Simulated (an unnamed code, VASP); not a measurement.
# BaTiO3 in two plane-wave programs, part 2 of 2

Wanted: the spread between two codes on one cell, functional and k mesh. The cell is taken from a series of VASP runs on this material, whose earlier steps may have relaxed, scaled or displaced it; both programs get it as it stands.

VASP 6.6.1 and the unnamed code.

So far: The starting structure; VASP: relaxation of cell and atoms, PBEsol.

## (3) the unnamed code: relaxation of cell and atoms, PBEsol

Level of this step: the unnamed code beside VASP: Kohn-Sham DFT, plane waves, PBEsol (unnamed code).

The unnamed code runs on its default PAW (the set named soft_2) files.

The same cell, functional, mesh and smearing now go to the unnamed code, which takes its cutoff from its data sets.

Input file input.yaml:

```yaml
crystal:
  lattice:
    - [3.9836753233, 0.0, 0.0]
    - [0.0, 3.9836753233, 0.0]
    - [0.0, 0.0, 3.9836753233]
  atoms:
    - { symbol: Ba, position: [0.5, 0.5, 0.5] }
    - { symbol: Ti, position: [0.0, 0.0, 0.0] }
    - { symbol: O, position: [0.0, 0.0, 0.5] }
    - { symbol: O, position: [0.0, 0.5, 0.0] }
    - { symbol: O, position: [0.5, 0.0, 0.0] }
hamiltonian:
  xc: pbesol
  pseudopotentials: { kind: paw }
kpoints:
  mp_grid: { grid: [6, 6, 6] }
scf:
  occupations: { method: gaussian, width: 0.03 }
relax:
  f_tol: 0.01
  max_steps: 60
  cell: { stress_tol: 0.05 }
output:
  forces: true
  stress: true
```

Started as:

```sh
$ dft run input.yaml --threads 4 --pin off --max-ram 9216MiB --backend cpu --events-out ev --progress --plain --runs-dir out
```

Numbers of over 12 decimals in the logs are rounded to 6 here.

The log of the run:

```text
Engine: dft, aarch64-unknown-linux-gnu
Pseudopotentials: kind: paw
Pseudopotential: Ba, paw, valence charge 10, recommended cutoff 420 eV (normal), Ba.paw
Pseudopotential: Ti, paw, valence charge 12, recommended cutoff 420 eV (normal), Ti.paw
Pseudopotential: O, paw, valence charge 6, recommended cutoff 420 eV (normal), O.paw
Functional definition: PBEsol
  exchange = pbesol_x
  correlation = pbesol_c
Crystal: 5 atoms, lattice volume = 63.220 Å³
Basis set: ecut = 420 eV, 1237 PW (Γ), exchange–correlation on 54×54×54 points (8 copies of the dense FFT grid, shifted against one another)
Bands: 25, of which v1, the nominal top of the filled ones, is band 20 counted from 1 (19 counted from 0)
Symmetry: 48 space group operations
Space group: Pm-3m (ITA 221), of the structure as read, at distance tolerance 4.0e-5 Å
k-points: 20 of 216
Non-local potential: Ba, projectors of the file, l = 0: 3, l = 1: 2, l = 2: 2, l = 3: 2
Non-local potential: Ti, projectors of the file, l = 0: 3, l = 1: 2, l = 2: 3, l = 3: 1
Non-local potential: O, projectors of the file, l = 0: 2, l = 1: 2, l = 2: 1
PAW form: soft (Blöchl's): semilocal exchange-correlation on the pseudo side does not see the compensation charge
PAW frozen core: Ba, regenerated for the run's functional, and the local potential with it (the file was generated under x = pbe(κ = 0.804, μ = 0.219515), c = pbe(β = 0.066725))
PAW frozen core: Ti, regenerated for the run's functional, and the local potential with it (the file was generated under x = pbe(κ = 0.804, μ = 0.219515), c = pbe(β = 0.066725))
PAW frozen core: O, regenerated for the run's functional, and the local potential with it (the file was generated under x = pbe(κ = 0.804, μ = 0.219515), c = pbe(β = 0.066725))
PAW one-centre angular grid: Ba, 194 points (default); XC on 64 Gauss nodes
PAW one-centre angular grid: Ti, 590 points (default); XC on 64 Gauss nodes
PAW one-centre angular grid: O, 110 points (default); XC on 64 Gauss nodes
Initial density: superposition of atomic densities (neutral atoms: chi_scale 0, normalization atom), corrected by the library's trained network
Initial wavefunctions: pseudopotential atomic-orbital guess
Functional: x = pbesol(κ = 0.804, μ = 0.123457), c = pbesol(β = 0.046)
SCF iter   1: F=—  HF=-10027.492185 eV  |F-HF|=—  |Δ(HF+E_count)|=         —  Δρ=1.70e-2  dr2=1.56e-1  ethr=1.77e-3  ⟨swp⟩=6.2  Hψ=2512  notcnv=0
preconditioner: auto → Resta (q_TF=auto, 2.528 Å⁻¹)  ε∞=5.9  [insulator: Δε(μ)=1.603 eV  Ē_g=11.876 eV  σ=0.030 eV  W_gap=1.00  n_scr=18 (ndim 8)  ℏωp=26.4 eV  f_vac=0.000  D(μ)=0.00/eV (n_scr^D=0)  ε∞_Penn≈5.9]
SCF iter   2: F=—  HF=-10027.460225 eV  |F-HF|=—  |Δ(HF+E_count)|=   3.20e-2  Δρ=4.40e-3  dr2=1.45e-2  ethr=3.91e-4  ⟨swp⟩=2.4  Hψ=920  notcnv=0  defer=19
SCF iter   3: F=—  HF=-10027.458519 eV  |F-HF|=—  |Δ(HF+E_count)|=   1.71e-3  Δρ=1.47e-3  dr2=1.64e-3  ethr=3.64e-5  ⟨swp⟩=2.0  Hψ=744  notcnv=0  defer=20
SCF iter   4: F=—  HF=-10027.458306 eV  |F-HF|=—  |Δ(HF+E_count)|=   2.13e-4  Δρ=1.62e-4  dr2=1.51e-5  ethr=4.10e-6  ⟨swp⟩=2.0  Hψ=851  notcnv=0  defer=20
SCF iter   5: F=—  HF=-10027.458570 eV  |F-HF|=—  |Δ(HF+E_count)|=   2.63e-4  Δρ=3.38e-5  dr2=5.80e-7  ethr=3.78e-8  ⟨swp⟩=2.0  Hψ=867  notcnv=0  defer=20
SCF iter   6: F=-10027.458570 eV  HF=-10027.458570 eV  |F-HF|=6.29e-9  |Δ(HF+E_count)|=   1.11e-7  Δρ=6.07e-6  dr2=1.89e-8  ethr=2.50e-10  ⟨swp⟩=5.7  Hψ=2060  notcnv=0
SCF 1 converged in 6 iterations: F = -10027.458570 eV  dr2 = 1.89e-8
  greatest PAW one-centre occupation: 0.999 electrons in one spin orbital (limit 2), on the Ti atom at site 1 (counted from 0), in its partial waves of l = 0
relax step   1: F+E_penalty+E_count = -10027.45856979 eV  Δ(F+E_penalty+E_count) = +0.000e0 eV  max|allowed force component| = 7.073e-30 eV/Å  Δτ_max = 0.0000 Å  P = -1.836 GPa  Ω = 63.220 Å³  (6 SCF iters, dr2 threshold 1.00e-7 eV, accepted)
[...]
relax step   2: F+E_penalty+E_count = -10027.46475101 eV  Δ(F+E_penalty+E_count) = -6.181e-3 eV  max|allowed force component| = 1.108e-30 eV/Å  Δτ_max = 0.0000 Å  P = +0.151 GPa  Ω = 62.535 Å³  energy of the carried Pulay correction = +2.543e-3 eV  (6 SCF iters, dr2 threshold 5.00e-7 eV, accepted)
[...]
relax step   3: F+E_penalty+E_count = -10027.46458265 eV  Δ(F+E_penalty+E_count) = +1.684e-4 eV  max|allowed force component| = 1.742e-30 eV/Å  Δτ_max = 0.0000 Å  P = -0.002 GPa  Ω = 62.587 Å³  energy of the carried Pulay correction = +2.351e-3 eV  (6 SCF iters, dr2 threshold 5.69e-8 eV, accepted)
[...]
relax step   4: F+E_penalty+E_count = -10027.46177218 eV  Δ(F+E_penalty+E_count) = +2.810e-3 eV  max|allowed force component| = 1.762e-30 eV/Å  Δτ_max = 0.0000 Å  P = -0.068 GPa  Ω = 62.587 Å³  stress off target by 6.77e-2 GPa  SCF on the basis re-selected at this cell (its energy is not comparable with the rows above)  (9 SCF iters)
[...]
relax step   5: F+E_penalty+E_count = -10027.46186400 eV  Δ(F+E_penalty+E_count) = -9.182e-5 eV  max|allowed force component| = 1.278e-29 eV/Å  Δτ_max = 0.0000 Å  P = -0.001 GPa  Ω = 62.564 Å³  energy of the carried Pulay correction = +8.694e-5 eV  (6 SCF iters, dr2 threshold 1.14e-8 eV, accepted)
[...]
relax step   6: F+E_penalty+E_count = -10027.46186400 eV  Δ(F+E_penalty+E_count) = +9.095e-12 eV  max|allowed force component| = 1.557e-29 eV/Å  Δτ_max = 0.0000 Å  P = -0.002 GPa  Ω = 62.564 Å³  stress off target by 2.14e-3 GPa  SCF on the basis re-selected at this cell (its energy is not comparable with the rows above)  (9 SCF iters)
basis re-selected at this cell: Δ(F+E_penalty+E_count) = +9.095e-12 eV, ΔP = -0.001 GPa vs the last step (what re-selecting the basis moved, of the pressure what is left beyond the Pulay correction that the steps carried, after the strain that the cell walked since its last selection, with what the two solves' SCF thresholds leave and, on support functions, any second-order correction that the steps lacked; it is no  [...]
SCF converged after 9 iterations
Free energy (F): -10027.461864 eV
Harris-Foulkes:  -10027.461864 eV  (|F-HF|=9.09e-12)
Internal energy: -10027.461864 eV  (E = F + TS)
E sigma→0 (E₀):  -10027.461864 eV
Fermi energy:    11.416990 eV
--- Per-component energies (eV) ---
  E_band       = -129.618464
  E_kinetic    = 969.253719
  E_local      = -2060.378930  (includes V_loc(G=0)·N_el)
  E_nonlocal   = 206.949088
  E_hartree    = 803.993490
  E_xc         = -486.769449
  E_vxc        = -543.796205  (∫ρ·V_xc dr)
  E_paw        = -6616.849595  (= ΣΔE_a)
  E_vpaw       = -309.640633  (= ΣTr[D̂ρ^β])
  E_aug_tail   = 0.007472  (compensation charges beyond the density's cutoff)
  E_ewald      = -2844.064340
  E_core_change = 0.396681  (= ΣΔE_core)
  E_smearing   = -0.000000  (= −TS)
  E_closure    = 0.000000  (closes the sum)
  Σ components = -10027.461864   (vs F -10027.461864, Δ=0.00e0)
--- Forces (eV/Å), atoms counted from 1 ---
  atom   1  Ba     0.00000000    -0.00000000     0.00000000
  atom   2  Ti    -0.00000000    -0.00000000    -0.00000000
  atom   3  O      0.00000000     0.00000000     0.00000000
  atom   4  O     -0.00000000    -0.00000000     0.00000000
  atom   5  O      0.00000000    -0.00000000     0.00000000
  max |Σ_I F_I| component: 3.79e-29 eV/Å
--- Stress (GPa, compression-positive) ---
       -0.002136      -0.000000      -0.000000
       -0.000000      -0.002136       0.000000
       -0.000000       0.000000      -0.002136
  P = ⅓ Tr σ = -0.0021 GPa (-0.021 kbar)
--- Relaxed structure (4 steps of the walk, 4 accepted, 2 SCFs on fresh bases) ---
  F+E_penalty+E_count = -10027.46186400 eV   max|allowed force component| = 1.557e-29 eV/Å   (the final SCF, on the basis selected at the relaxed cell)
  cell:  # Å, volume = 62.5641 Å³
    - [3.969859, 0, 0]
    - [0, 3.969859, 0.0]
    - [0, 0, 3.969859]
  atoms:
    - { symbol: Ba, position: [0.500000, 0.500000, 0.500000] }
    - { symbol: Ti, position: [0, 0, 0] }
    - { symbol: O, position: [0, 0, 0.500000] }
    - { symbol: O, position: [0, 0.500000, 0] }
    - { symbol: O, position: [0.500000, 0, 0] }
```

Wall time 4.5 s (4 threads of Arm Neoverse V1, shared host); peak memory 0.39 GiB; 14 s of CPU time.

## (4) Comparison

Known differences besides the potentials themselves: both relaxations stop at a tolerance, which leaves soft axes loose, and VASP keeps its plane-wave basis; the cutoff is 420 eV in the unnamed code and 560 eV in VASP; the unnamed code makes its cores anew for this functional, VASP keeps those of its PBE data sets; the unnamed code adds a Pulay correction to the stress that steers its cell, VASP none. Total energies have different zeros and are not compared.

The two programs side by side:

```csv
quantity,unnamed code,VASP,difference
volume (Å³),62.56,63.23,-1.06 %
"edge a after relaxation, in the typed setting (Å)",3.970,3.984,-0.35 %
```

The walks stopped with 0.00 GPa left in the unnamed code and 0.00 GPa in VASP; each walk ends within a tolerance, so the volume difference is uncertain by about these residues over the bulk modulus, most in soft cells.

## (5) Outcome

```yaml
difference_in_volume_relaxation_of_cell_and_atoms_pbesol: -1.1 %
```

In words: The difference in volume is -1.1 % (relaxation of cell and atoms, PBEsol), within the 1.2 % picked in this series as the mark of a large difference, as far as the stopping tolerances let one tell. How closely two codes agree says nothing of how well the functional describes the real material.

[Lines on the potential files, build, host, timing and source positions are cut from VASP's logs without a mark.]

[Logs are printed without paths, hosts, clocks, repeated set-up lines and the standing remarks that a program may print on its own settings, such as how far it seeks lower states.]

[Hosts, paths, dates, database ids (printed as entryN), source tags and the programs' standing remarks are cut or masked in the printed files.]
